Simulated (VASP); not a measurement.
# Cr2CuSe4: magnetic orders

Is Cr2CuSe4 a ferromagnet or an antiferromagnet at this level? The start is a cell from a database of measured crystal structures.

Calculated with VASP 6.6.1; PBE, DFT+U (Cr d 3.5 eV, Cu d 6 eV), spin-polarised, from parallel moments; plane waves and PAW (Cr_pv, Cu, Se), in the first sound run; inputs show where later runs differ.

### 1. Set-up

Symmetry: Fd-3m, No. 227, cubic system. Conventional cell: a = 10.337 Å, b = 10.337 Å, c = 10.337 Å, α = 90.00°, β = 90.00°, γ = 90.00°. Nearest to Cr lie 6 Se at 2.51 Å. Nearest to Cu lie 4 Se at 2.37 Å. Nearest to Se lie 1 Cu at 2.37 Å and 3 Cr at 2.51 Å. Farther neighbours and most contacts between anions are not listed.

Structure file:

```cif
data_structure
_symmetry_space_group_name_H-M 'P 1'
_symmetry_Int_Tables_number 1
_cell_length_a 7.3094
_cell_length_b 7.3094
_cell_length_c 7.3094
_cell_angle_alpha 60.000
_cell_angle_beta 60.000
_cell_angle_gamma 60.000
_cell_volume 276.14
loop_
_atom_site_label
_atom_site_type_symbol
_atom_site_fract_x
_atom_site_fract_y
_atom_site_fract_z
_atom_site_occupancy
Cr1 Cr 0.12500 0.12500 0.12500 1
Cr2 Cr 0.62500 0.12500 0.12500 1
Cr3 Cr 0.12500 0.12500 0.62500 1
Cr4 Cr 0.12500 0.62500 0.12500 1
Cu5 Cu 0.75000 0.75000 0.75000 1
Cu6 Cu 0.50000 0.50000 0.50000 1
Se7 Se 0.88239 0.88239 0.88239 1
Se8 Se 0.89717 0.36761 0.36761 1
Se9 Se 0.88239 0.88239 0.35283 1
Se10 Se 0.36761 0.89717 0.36761 1
Se11 Se 0.35283 0.88239 0.88239 1
Se12 Se 0.36761 0.36761 0.36761 1
Se13 Se 0.88239 0.35283 0.88239 1
Se14 Se 0.36761 0.36761 0.89717 1
```

### 2. Magnetic order, start order ferro

Each run starts from other signs of the moments at the same geometry and cutoff; gentle mixing helps it keep them. Any wave vector in a name is a fraction of the reciprocal vectors of the first cell as typed.

INCAR

```
SYSTEM = Cr2CuSe4
PREC = Normal
ENCUT = 360
EDIFF = 1E-06
NELM = 150
ISMEAR = -1
SIGMA = 0.1
LREAL = .FALSE.
ALGO = Normal
GGA = PE
NBANDS = 81
ISPIN = 2
MAGMOM = 3 3 3 3 1 1 0 0 0 0 0 0 0 0
LDAU = .TRUE.
LDAUTYPE = 2
LDAUL = 2 2 -1
LDAUU = 3.5 6 0
LDAUJ = 0 0 0
LDAUPRINT = 1
LASPH = .TRUE.
LMAXMIX = 4
LORBIT = 11
LWAVE = .FALSE.
LCHARG = .TRUE.
KPAR = 4
AMIX = 0.2
BMIX = 1E-04
AMIX_MAG = 0.8
BMIX_MAG = 1E-04
```

POSCAR

```
Cr2CuSe4
1.0
    0.0000000000      5.1685000000      5.1685000000
    5.1685000000      0.0000000000      5.1685000000
    5.1685000000      5.1685000000      0.0000000000
Cr Cu Se
4 2 8
Direct
    0.1250000000      0.1250000000      0.1250000000
    0.6250000000      0.1250000000      0.1250000000
    0.1250000000      0.1250000000      0.6250000000
    0.1250000000      0.6250000000      0.1250000000
    0.7500000000      0.7500000000      0.7500000000
    0.5000000000      0.5000000000      0.5000000000
    0.8823900000      0.8823900000      0.8823900000
    0.8971700000      0.3676100000      0.3676100000
    0.8823900000      0.8823900000      0.3528300000
    0.3676100000      0.8971700000      0.3676100000
    0.3528300000      0.8823900000      0.8823900000
    0.3676100000      0.3676100000      0.3676100000
    0.8823900000      0.3528300000      0.8823900000
    0.3676100000      0.3676100000      0.8971700000
```

KPOINTS

```
Automatic mesh
0
Gamma
4 4 4
0 0 0
```

PAW data sets: Cr_pv, Cu and Se (PBE family, release 64).

On the command line:

```bash
mpirun -np 4 vasp_std
```

The program printed:

```text
[banner, memory and clock lines left out]
running    4 mpi-ranks, on    1 nodes
 distrk:  each k-point on    1 cores,    4 groups
 distr:  one band on    1 cores,    1 groups

 POSCAR found type information on POSCAR CrCuSe
 POSCAR found :  3 types and      14 ions
 LDA part: xc-table for (Slater+PW92), standard interpolation
 POSCAR, INCAR and KPOINTS ok, starting setup
 FFT: planning ... GRIDC
 FFT: planning ... GRID_SOFT
 FFT: planning ... GRID
 WAVECAR not read
 entering main loop
       N       E                     dE             d eps       ncg     rms          rms(c)
DAV:   1     0.113751397014E+04    0.11375E+04   -0.45749E+04  2856   0.119E+03
DAV:   2     0.981141970882E+02   -0.10394E+04   -0.98200E+03  2632   0.371E+02
DAV:   3    -0.575982518210E+02   -0.15571E+03   -0.13993E+03  3046   0.146E+02
DAV:   4    -0.694833396327E+02   -0.11885E+02   -0.11731E+02  3320   0.434E+01
DAV:   5    -0.699987372975E+02   -0.51540E+00   -0.51434E+00  3488   0.926E+00    0.293E+01
DAV:   6    -0.680425277989E+02    0.19562E+01   -0.33233E+01  3672   0.372E+01    0.204E+01
DAV:   7    -0.669520265078E+02    0.10905E+01   -0.68731E+00  3884   0.468E+01    0.109E+01
DAV:   8    -0.674966917728E+02   -0.54467E+00   -0.14836E+00  3840   0.116E+01    0.802E+00
DAV:   9    -0.675558955239E+02   -0.59204E-01   -0.44916E-01  3597   0.499E+00    0.446E+00
DAV:  10    -0.676496866824E+02   -0.93791E-01   -0.20700E-01  3688   0.784E+00    0.130E+00
DAV:  11    -0.676488006758E+02    0.88601E-03   -0.40768E-02  4068   0.316E+00    0.434E-01
DAV:  12    -0.676504767177E+02   -0.16760E-02   -0.84834E-03  4016   0.161E+00    0.225E-01
DAV:  13    -0.676511299511E+02   -0.65323E-03   -0.33749E-03  3742   0.418E-01    0.128E-01
DAV:  14    -0.676514213944E+02   -0.29144E-03   -0.44103E-04  3354   0.114E-01    0.837E-02
DAV:  15    -0.676515933229E+02   -0.17193E-03   -0.14337E-04  4164   0.153E-01    0.377E-02
DAV:  16    -0.676516366680E+02   -0.43345E-04   -0.64920E-05  3749   0.929E-02    0.198E-02
DAV:  17    -0.676516339528E+02    0.27152E-05   -0.25948E-05  3757   0.672E-02    0.101E-02
DAV:  18    -0.676516325953E+02    0.13575E-05   -0.21907E-06  2328   0.177E-02    0.438E-03
DAV:  19    -0.676516339606E+02   -0.13653E-05   -0.25495E-06  2135   0.109E-02    0.259E-03
DAV:  20    -0.676516342444E+02   -0.28384E-06   -0.33090E-07  1639   0.600E-03
   1 F= -.67651634E+02 E0= -.67581880E+02  d E =-.139508E+00  mag=    11.1280
```

The job ended after 74 s (4 MPI ranks of AMD EPYC 7R43, shared host; peak memory 1.2 GiB; 4.9 min of CPU time).

Lines that name or quote the potential files are left out of all logs, and their timing lines are given in words.

From OUTCAR (step 2):

```text
ion  position               nearest neighbor table
   1  0.125  0.125  0.125-   8 2.51   9 2.51  10 2.51  11 2.51  13 2.51  14 2.51
   2  0.625  0.125  0.125-   7 2.51  12 2.51  10 2.51   9 2.51  13 2.51  14 2.51
   3  0.125  0.125  0.625-   7 2.51  12 2.51  10 2.51  11 2.51   8 2.51  13 2.51
   4  0.125  0.625  0.125-   7 2.51  12 2.51   9 2.51  11 2.51   8 2.51  14 2.51
   5  0.750  0.750  0.750-   7 2.37   9 2.37  11 2.37  13 2.37
   6  0.500  0.500  0.500-   8 2.37  10 2.37  12 2.37  14 2.37
   7  0.882  0.882  0.882-   5 2.37   3 2.51   4 2.51   2 2.51
   8  0.897  0.368  0.368-   6 2.37   1 2.51   4 2.51   3 2.51
   9  0.882  0.882  0.353-   5 2.37   1 2.51   4 2.51   2 2.51
  10  0.368  0.897  0.368-   6 2.37   1 2.51   3 2.51   2 2.51
  11  0.353  0.882  0.882-   5 2.37   1 2.51   4 2.51   3 2.51
  12  0.368  0.368  0.368-   6 2.37   3 2.51   4 2.51   2 2.51
  13  0.882  0.353  0.882-   5 2.37   1 2.51   3 2.51   2 2.51
  14  0.368  0.368  0.897-   6 2.37   1 2.51   4 2.51   2 2.51

  LATTYP: Found a face centered cubic cell.
 ALAT       =    10.3370000000

 Subroutine GETGRP returns: Found 48 space group operations
 (whereof 24 operations were pure point group operations)

The static configuration has the point symmetry T_d .
 The point group associated with its full space group is O_h .

 Found      8 irreducible k-points:

   k-points           NKPTS =      8   k-points in BZ     NKDIM =      8   number of bands    NBANDS=     81

   dimension x,y,z NGX =    36 NGY =   36 NGZ =   36
   dimension x,y,z NGXF=    72 NGYF=   72 NGZF=   72

   ENCUT  =  360.0 eV  26.46 Ry    5.14 a.u.  11.31 11.31 11.31*2*pi/ulx,y,z

   NELECT =     118.0000    total number of electrons

 k-points in reciprocal lattice and weights: Automatic mesh
   0.00000000  0.00000000  0.00000000       0.016
   0.25000000  0.00000000  0.00000000       0.125
   0.50000000  0.00000000  0.00000000       0.062
   0.25000000  0.25000000  0.00000000       0.094
   0.50000000  0.25000000  0.00000000       0.375
  -0.25000000  0.25000000  0.00000000       0.188
   0.50000000  0.50000000  0.00000000       0.047
  -0.25000000  0.50000000  0.25000000       0.094

atom =   1  type =  1  l = 2

 onsite density matrix

spin component  1

  0.9012 -0.0006 -0.0098 -0.0006  0.0000
 -0.0006  0.9012  0.0049 -0.0006 -0.0085
 -0.0098  0.0049  0.4543  0.0049  0.0000
 -0.0006 -0.0006  0.0049  0.9012  0.0085
  0.0000 -0.0085  0.0000  0.0085  0.4543

spin component  2

  0.0313  0.0006 -0.0013  0.0006 -0.0000
  0.0006  0.0313  0.0006  0.0006 -0.0011
 -0.0013  0.0006  0.1970  0.0006 -0.0000
  0.0006  0.0006  0.0006  0.0313  0.0011
 -0.0000 -0.0011 -0.0000  0.0011  0.1970

 occupancies and eigenvectors

  o =  0.0307  v =  0.0000  0.0000  0.0000  0.0000  0.0000 -0.8124  0.4764 -0.0093  0.3361  0.0009      0.0000  0.0000  0.0000  0.0000  0.0000  0.0000  0.0000  0.0000  0.0000  0.0000
  o =  0.0307  v =  0.0000  0.0000  0.0000  0.0000  0.0000  0.0810  0.6631  0.0009 -0.7441  0.0093      0.0000  0.0000  0.0000  0.0000  0.0000  0.0000  0.0000  0.0000  0.0000  0.0000
  o =  0.0324  v =  0.0000  0.0000  0.0000  0.0000  0.0000 -0.5774 -0.5774  0.0000 -0.5774 -0.0000      0.0000  0.0000  0.0000  0.0000  0.0000  0.0000  0.0000  0.0000  0.0000  0.0000
  o =  0.1970  v =  0.0000  0.0000  0.0000  0.0000  0.0000  0.0076 -0.0038 -1.0000 -0.0038 -0.0000      0.0000  0.0000  0.0000  0.0000  0.0000  0.0000  0.0000  0.0000  0.0000  0.0000
  o =  0.1970  v =  0.0000  0.0000  0.0000  0.0000  0.0000  0.0000 -0.0066 -0.0000  0.0066  1.0000      0.0000  0.0000  0.0000  0.0000  0.0000  0.0000  0.0000  0.0000  0.0000  0.0000
  o =  0.4540  v = -0.0002  0.0191 -0.0083 -0.0189  0.9996  0.0000  0.0000  0.0000  0.0000  0.0000      0.0000  0.0000  0.0000  0.0000  0.0000  0.0000  0.0000  0.0000  0.0000  0.0000
  o =  0.4540  v = -0.0219  0.0108 -0.9996  0.0111 -0.0083  0.0000  0.0000  0.0000  0.0000  0.0000      0.0000  0.0000  0.0000  0.0000  0.0000  0.0000  0.0000  0.0000  0.0000  0.0000
  o =  0.9000  v =  0.5774  0.5774  0.0000  0.5774  0.0000  0.0000  0.0000  0.0000  0.0000  0.0000      0.0000  0.0000  0.0000  0.0000  0.0000  0.0000  0.0000  0.0000  0.0000  0.0000
  o =  0.9021  v =  0.0656  0.6718 -0.0022 -0.7374 -0.0267  0.0000  0.0000  0.0000  0.0000  0.0000      0.0000  0.0000  0.0000  0.0000  0.0000  0.0000  0.0000  0.0000  0.0000  0.0000
  o =  0.9021  v = -0.8136  0.4636  0.0267  0.3500 -0.0022  0.0000  0.0000  0.0000  0.0000  0.0000      0.0000  0.0000  0.0000  0.0000  0.0000  0.0000  0.0000  0.0000  0.0000  0.0000

atom =   2  type =  1  l = 2

 onsite density matrix

spin component  1

  0.9012  0.0006  0.0098 -0.0006  0.0000
  0.0006  0.9012  0.0049  0.0006 -0.0085
  0.0098  0.0049  0.4543 -0.0049  0.0000
 -0.0006  0.0006 -0.0049  0.9012 -0.0085
  0.0000 -0.0085  0.0000 -0.0085  0.4543

spin component  2

  0.0313 -0.0006  0.0013  0.0006 -0.0000
 -0.0006  0.0313  0.0006 -0.0006 -0.0011
  0.0013  0.0006  0.1970 -0.0006  0.0000
  0.0006 -0.0006 -0.0006  0.0313 -0.0011
 -0.0000 -0.0011  0.0000 -0.0011  0.1970

 occupancies and eigenvectors

  o =  0.0307  v =  0.0000  0.0000  0.0000  0.0000  0.0000  0.7412  0.6671 -0.0085 -0.0741  0.0039      0.0000  0.0000  0.0000  0.0000  0.0000  0.0000  0.0000  0.0000  0.0000  0.0000
  o =  0.0307  v =  0.0000  0.0000  0.0000  0.0000  0.0000  0.3424 -0.4707 -0.0039 -0.8131 -0.0085      0.0000  0.0000  0.0000  0.0000  0.0000  0.0000  0.0000  0.0000  0.0000  0.0000
  o =  0.0324  v =  0.0000  0.0000  0.0000  0.0000  0.0000 -0.5774  0.5774 -0.0000 -0.5774 -0.0000      0.0000  0.0000  0.0000  0.0000  0.0000  0.0000  0.0000  0.0000  0.0000  0.0000
  o =  0.1970  v =  0.0000  0.0000  0.0000  0.0000  0.0000  0.0076  0.0038  1.0000 -0.0038 -0.0000      0.0000  0.0000  0.0000  0.0000  0.0000  0.0000  0.0000  0.0000  0.0000  0.0000
  o =  0.1970  v =  0.0000  0.0000  0.0000  0.0000  0.0000  0.0000 -0.0066  0.0000 -0.0066  1.0000      0.0000  0.0000  0.0000  0.0000  0.0000  0.0000  0.0000  0.0000  0.0000  0.0000
  o =  0.4540  v = -0.0009 -0.0194  0.0406 -0.0185 -0.9988  0.0000  0.0000  0.0000  0.0000  0.0000      0.0000  0.0000  0.0000  0.0000  0.0000  0.0000  0.0000  0.0000  0.0000  0.0000
  o =  0.4540  v = -0.0219 -0.0102  0.9988  0.0117  0.0406  0.0000  0.0000  0.0000  0.0000  0.0000      0.0000  0.0000  0.0000  0.0000  0.0000  0.0000  0.0000  0.0000  0.0000  0.0000
  o =  0.9000  v =  0.5774 -0.5774  0.0000  0.5774 -0.0000  0.0000  0.0000  0.0000  0.0000  0.0000      0.0000  0.0000  0.0000  0.0000  0.0000  0.0000  0.0000  0.0000  0.0000  0.0000
[...]
o =  0.9431  v =  0.0000  0.0000 -0.7652  0.0000 -0.6438  0.0000  0.0000  0.0000  0.0000  0.0000      0.0000  0.0000  0.0000  0.0000  0.0000  0.0000  0.0000  0.0000  0.0000  0.0000
  o =  0.9502  v =  0.0000  0.0000  0.0000  0.0000  0.0000  1.0000  0.0000  0.0000  0.0000  0.0000      0.0000  0.0000  0.0000  0.0000  0.0000  0.0000  0.0000  0.0000  0.0000  0.0000
  o =  0.9502  v =  0.0000  0.0000  0.0000  0.0000  0.0000  0.0000  0.5165 -0.0000 -0.8563 -0.0000      0.0000  0.0000  0.0000  0.0000  0.0000  0.0000  0.0000  0.0000  0.0000  0.0000
  o =  0.9502  v =  0.0000  0.0000  0.0000  0.0000  0.0000  0.0000 -0.8563 -0.0000 -0.5165 -0.0000      0.0000  0.0000  0.0000  0.0000  0.0000  0.0000  0.0000  0.0000  0.0000  0.0000
  o =  0.9531  v =  0.0000  0.0000  0.0000  0.0000  0.0000  0.0000  0.0000 -0.7827  0.0000 -0.6223      0.0000  0.0000  0.0000  0.0000  0.0000  0.0000  0.0000  0.0000  0.0000  0.0000
  o =  0.9531  v =  0.0000  0.0000  0.0000  0.0000  0.0000  0.0000  0.0000 -0.6223 -0.0000  0.7827      0.0000  0.0000  0.0000  0.0000  0.0000  0.0000  0.0000  0.0000  0.0000  0.0000

 average (electrostatic) potential at core
       1 -71.6109       2 -71.6109       3 -71.6109       4 -71.6109       5 -64.5949
       6 -64.5949       7 -53.3781       8 -53.3781       9 -53.3781      10 -53.3781
      11 -53.3781      12 -53.3781      13 -53.3781      14 -53.3781

 E-fermi :   4.4379

 spin component 1
 k-point     1 :       0.0000    0.0000    0.0000
  band No.  band energies     occupation
    ...
     59       3.0717      1.00000
     60       3.0717      1.00000
     61       3.1817      1.00000
     62       3.1817      1.00000
     63       3.1818      1.00000
     64       5.1741      0.00063
     65       5.1741      0.00063
     66       5.1741      0.00063
     67       7.0936      0.00000
     68       7.0937      0.00000
    ...

 k-point     2 :       0.2500    0.0000    0.0000
  band No.  band energies     occupation
    ...
     60       3.1904      1.00000
     61       3.2563      0.99999
     62       3.4412      0.99995
     63       3.4413      0.99995
     64       4.2568      0.85947
     65       5.0170      0.00305
     66       5.0170      0.00304
     67       6.3961      0.00000
     68       6.5796      0.00000
     69       6.5797      0.00000
    ...

 k-point     3 :       0.5000    0.0000    0.0000
  band No.  band energies     occupation
    ...
     60       3.3201      0.99999
     61       3.4395      0.99995
     62       3.4711      0.99994
     63       4.0427      0.98113
     64       4.0428      0.98112
     65       4.5257      0.29347
     66       4.5258      0.29341
     67       5.9891      0.00000
     68       6.2689      0.00000
     69       6.2689      0.00000
    ...

 k-point     4 :       0.2500    0.2500    0.0000
  band No.  band energies     occupation
    ...
     60       3.1814      1.00000
     61       3.4202      0.99996
     62       3.4202      0.99996
     63       3.4385      0.99995
     64       4.1075      0.96457
     65       4.9298      0.00725
     66       4.9298      0.00725
     67       6.0818      0.00000
     68       6.3226      0.00000
     69       6.3226      0.00000
    ...

 k-point     5 :       0.5000    0.2500    0.0000
  band No.  band energies     occupation
    ...
     61       3.4487      0.99995
     62       3.5164      0.99990
     63       3.8596      0.99693
     64       3.9054      0.99516
     65       4.4189      0.54724
     66       4.5815      0.19213
     67       5.8508      0.00000
     68       5.9883      0.00000
     69       6.0014      0.00000
     70       6.3948      0.00000
    ...

 k-point     6 :      -0.2500    0.2500    0.0000
  band No.  band energies     occupation
    ...
     60       3.3379      0.99998
     61       3.4728      0.99994
     62       3.5291      0.99989
     63       3.5823      0.99981
     64       3.8957      0.99560
     65       4.5685      0.21304
     66       4.7124      0.06038
     67       6.1110      0.00000
     68       6.3203      0.00000
     69       6.3507      0.00000
    ...

  Total        8.5897518      8.5897518      8.5897518      0.0000000      0.0000000     -0.0000000
  in kB       49.8388075     49.8388075     49.8388075      0.0000000      0.0000000     -0.0000000
  external PRESSURE =      49.8388075 kB  Pullay stress =       0.0000000 kB

  energy-cutoff  :      360.00
  volume of cell :      276.14
      direct lattice vectors                 reciprocal lattice vectors
     0.000000000  5.168500000  5.168500000    -0.096739866  0.096739866  0.096739866
     5.168500000  0.000000000  5.168500000     0.096739866 -0.096739866  0.096739866
     5.168500000  5.168500000  0.000000000     0.096739866  0.096739866 -0.096739866

 POSITION                                       TOTAL-FORCE (eV/Angst)
 -----------------------------------------------------------------------------------
      1.29212      1.29212      1.29212         0.000000      0.000000      0.000000
      1.29212      3.87638      3.87638         0.000000      0.000000      0.000000
      3.87638      3.87638      1.29212         0.000000      0.000000      0.000000
      3.87638      1.29212      3.87638         0.000000      0.000000      0.000000
      7.75275      7.75275      7.75275         0.000000      0.000000      0.000000
      5.16850      5.16850      5.16850         0.000000      0.000000      0.000000
      9.12127      9.12127      9.12127        -0.188308     -0.188308     -0.188308
      3.79998      6.53702      6.53702         0.188308     -0.188308     -0.188308
      6.38423      6.38423      9.12127         0.188308      0.188308     -0.188308
      6.53702      3.79998      6.53702        -0.188308      0.188308     -0.188308
      9.12127      6.38423      6.38423        -0.188308      0.188308      0.188308
      3.79998      3.79998      3.79998         0.188308      0.188308      0.188308
      6.38423      9.12127      6.38423         0.188308     -0.188308      0.188308
      6.53702      6.53702      3.79998        -0.188308     -0.188308      0.188308
 -----------------------------------------------------------------------------------
    total drift:                                0.000000      0.000000      0.000000

  FREE ENERGIE OF THE ION-ELECTRON SYSTEM (eV)
  ---------------------------------------------------
  free  energy   TOTEN  =       -67.6516342444 eV

  energy  without entropy=      -67.5121257765  energy(sigma->0) =      -67.58188001

 total charge
# of ion       s       p       d       tot
------------------------------------------
    1        0.290   6.269   4.075  10.634
    2        0.290   6.269   4.075  10.634
    3        0.290   6.269   4.075  10.634
    4        0.290   6.269   4.075  10.634
    5        0.373   0.343   9.417  10.133
    6        0.373   0.343   9.417  10.133
    7        1.452   2.400   0.042   3.893
    8        1.452   2.400   0.042   3.893
    9        1.452   2.400   0.042   3.893
   10        1.452   2.400   0.042   3.893
   11        1.452   2.400   0.042   3.893
   12        1.452   2.400   0.042   3.893
   13        1.452   2.400   0.042   3.893
   14        1.452   2.400   0.042   3.893
--------------------------------------------------
tot         13.523  44.959  35.466  93.947

 magnetization (x)
# of ion       s       p       d       tot
------------------------------------------
    1        0.046   0.035   3.115   3.196
    2        0.046   0.035   3.115   3.196
    3        0.046   0.035   3.115   3.196
    4        0.046   0.035   3.115   3.196
    5        0.004  -0.002  -0.074  -0.072
    6        0.004  -0.002  -0.074  -0.072
    7       -0.009  -0.200   0.009  -0.200
    8       -0.009  -0.200   0.009  -0.200
    9       -0.009  -0.200   0.009  -0.200
   10       -0.009  -0.200   0.009  -0.200
   11       -0.009  -0.200   0.009  -0.200
   12       -0.009  -0.200   0.009  -0.200
   13       -0.009  -0.200   0.009  -0.200
   14       -0.009  -0.200   0.009  -0.200
--------------------------------------------------
tot          0.121  -1.462  12.382  11.040

[... 6 further parts left out ...]
```

The magnetic state follows from one typed start and may not be the lowest. The k-mesh is coarse for a metal.

Numbers from this step:

```yaml
electronic_cycles: 20
electrons: 118
free_energy_toten: -67.6516 eV
energy_at_zero_smearing: -67.5819 eV
fermi_energy: 4.438 eV
moment_of_the_cell_from_the_last_line_of_the_log: 11.13 μB
metallic: yes
```

Spin moment in the PAW sphere by atom:

| atom | spin moment in the PAW sphere (μB) |
| --- | --- |
| Cr1 | 3.20 |
| Cr2 | 3.20 |
| Cr3 | 3.20 |
| Cr4 | 3.20 |
| Cu5 | -0.07 |
| Cu6 | -0.07 |
| Se7 | -0.20 |
| Se8 | -0.20 |
| Se9 | -0.20 |
| Se10 | -0.20 |
| Se11 | -0.20 |
| Se12 | -0.20 |
| Se13 | -0.20 |
| Se14 | -0.20 |

Force by atom:

| atom | x (eV/Å) | y (eV/Å) | z (eV/Å) | size |
| --- | --- | --- | --- | --- |
| Cr1 | 0.000 | 0.000 | 0.000 | 0.000 |
| Cr2 | 0.000 | 0.000 | 0.000 | 0.000 |
| Cr3 | 0.000 | 0.000 | 0.000 | 0.000 |
| Cr4 | 0.000 | 0.000 | 0.000 | 0.000 |
| Cu5 | 0.000 | 0.000 | 0.000 | 0.000 |
| Cu6 | 0.000 | 0.000 | 0.000 | 0.000 |
| Se7 | -0.188 | -0.188 | -0.188 | 0.326 |
| Se8 | 0.188 | -0.188 | -0.188 | 0.326 |
| Se9 | 0.188 | 0.188 | -0.188 | 0.326 |
| Se10 | -0.188 | 0.188 | -0.188 | 0.326 |
| Se11 | -0.188 | 0.188 | 0.188 | 0.326 |
| Se12 | 0.188 | 0.188 | 0.188 | 0.326 |
| Se13 | 0.188 | -0.188 | 0.188 | 0.326 |
| Se14 | -0.188 | -0.188 | 0.188 | 0.326 |

(Continued in part 2 of 3.)

[Lines on the potential files, build, host, timing and source positions are cut from VASP's logs without a mark.]

[Logs are printed without paths, hosts, clocks, repeated set-up lines and the standing remarks that a program may print on its own settings, such as how far it seeks lower states.]

[Hosts, paths, dates, database ids (printed as entryN), source tags and the programs' standing remarks are cut or masked in the printed files.]

[Runs that stopped without an error message from VASP are left out.]

[In band tables of VASP the shares of atoms and orbitals are scaled to a sum of 1 inside the atoms' spheres.]
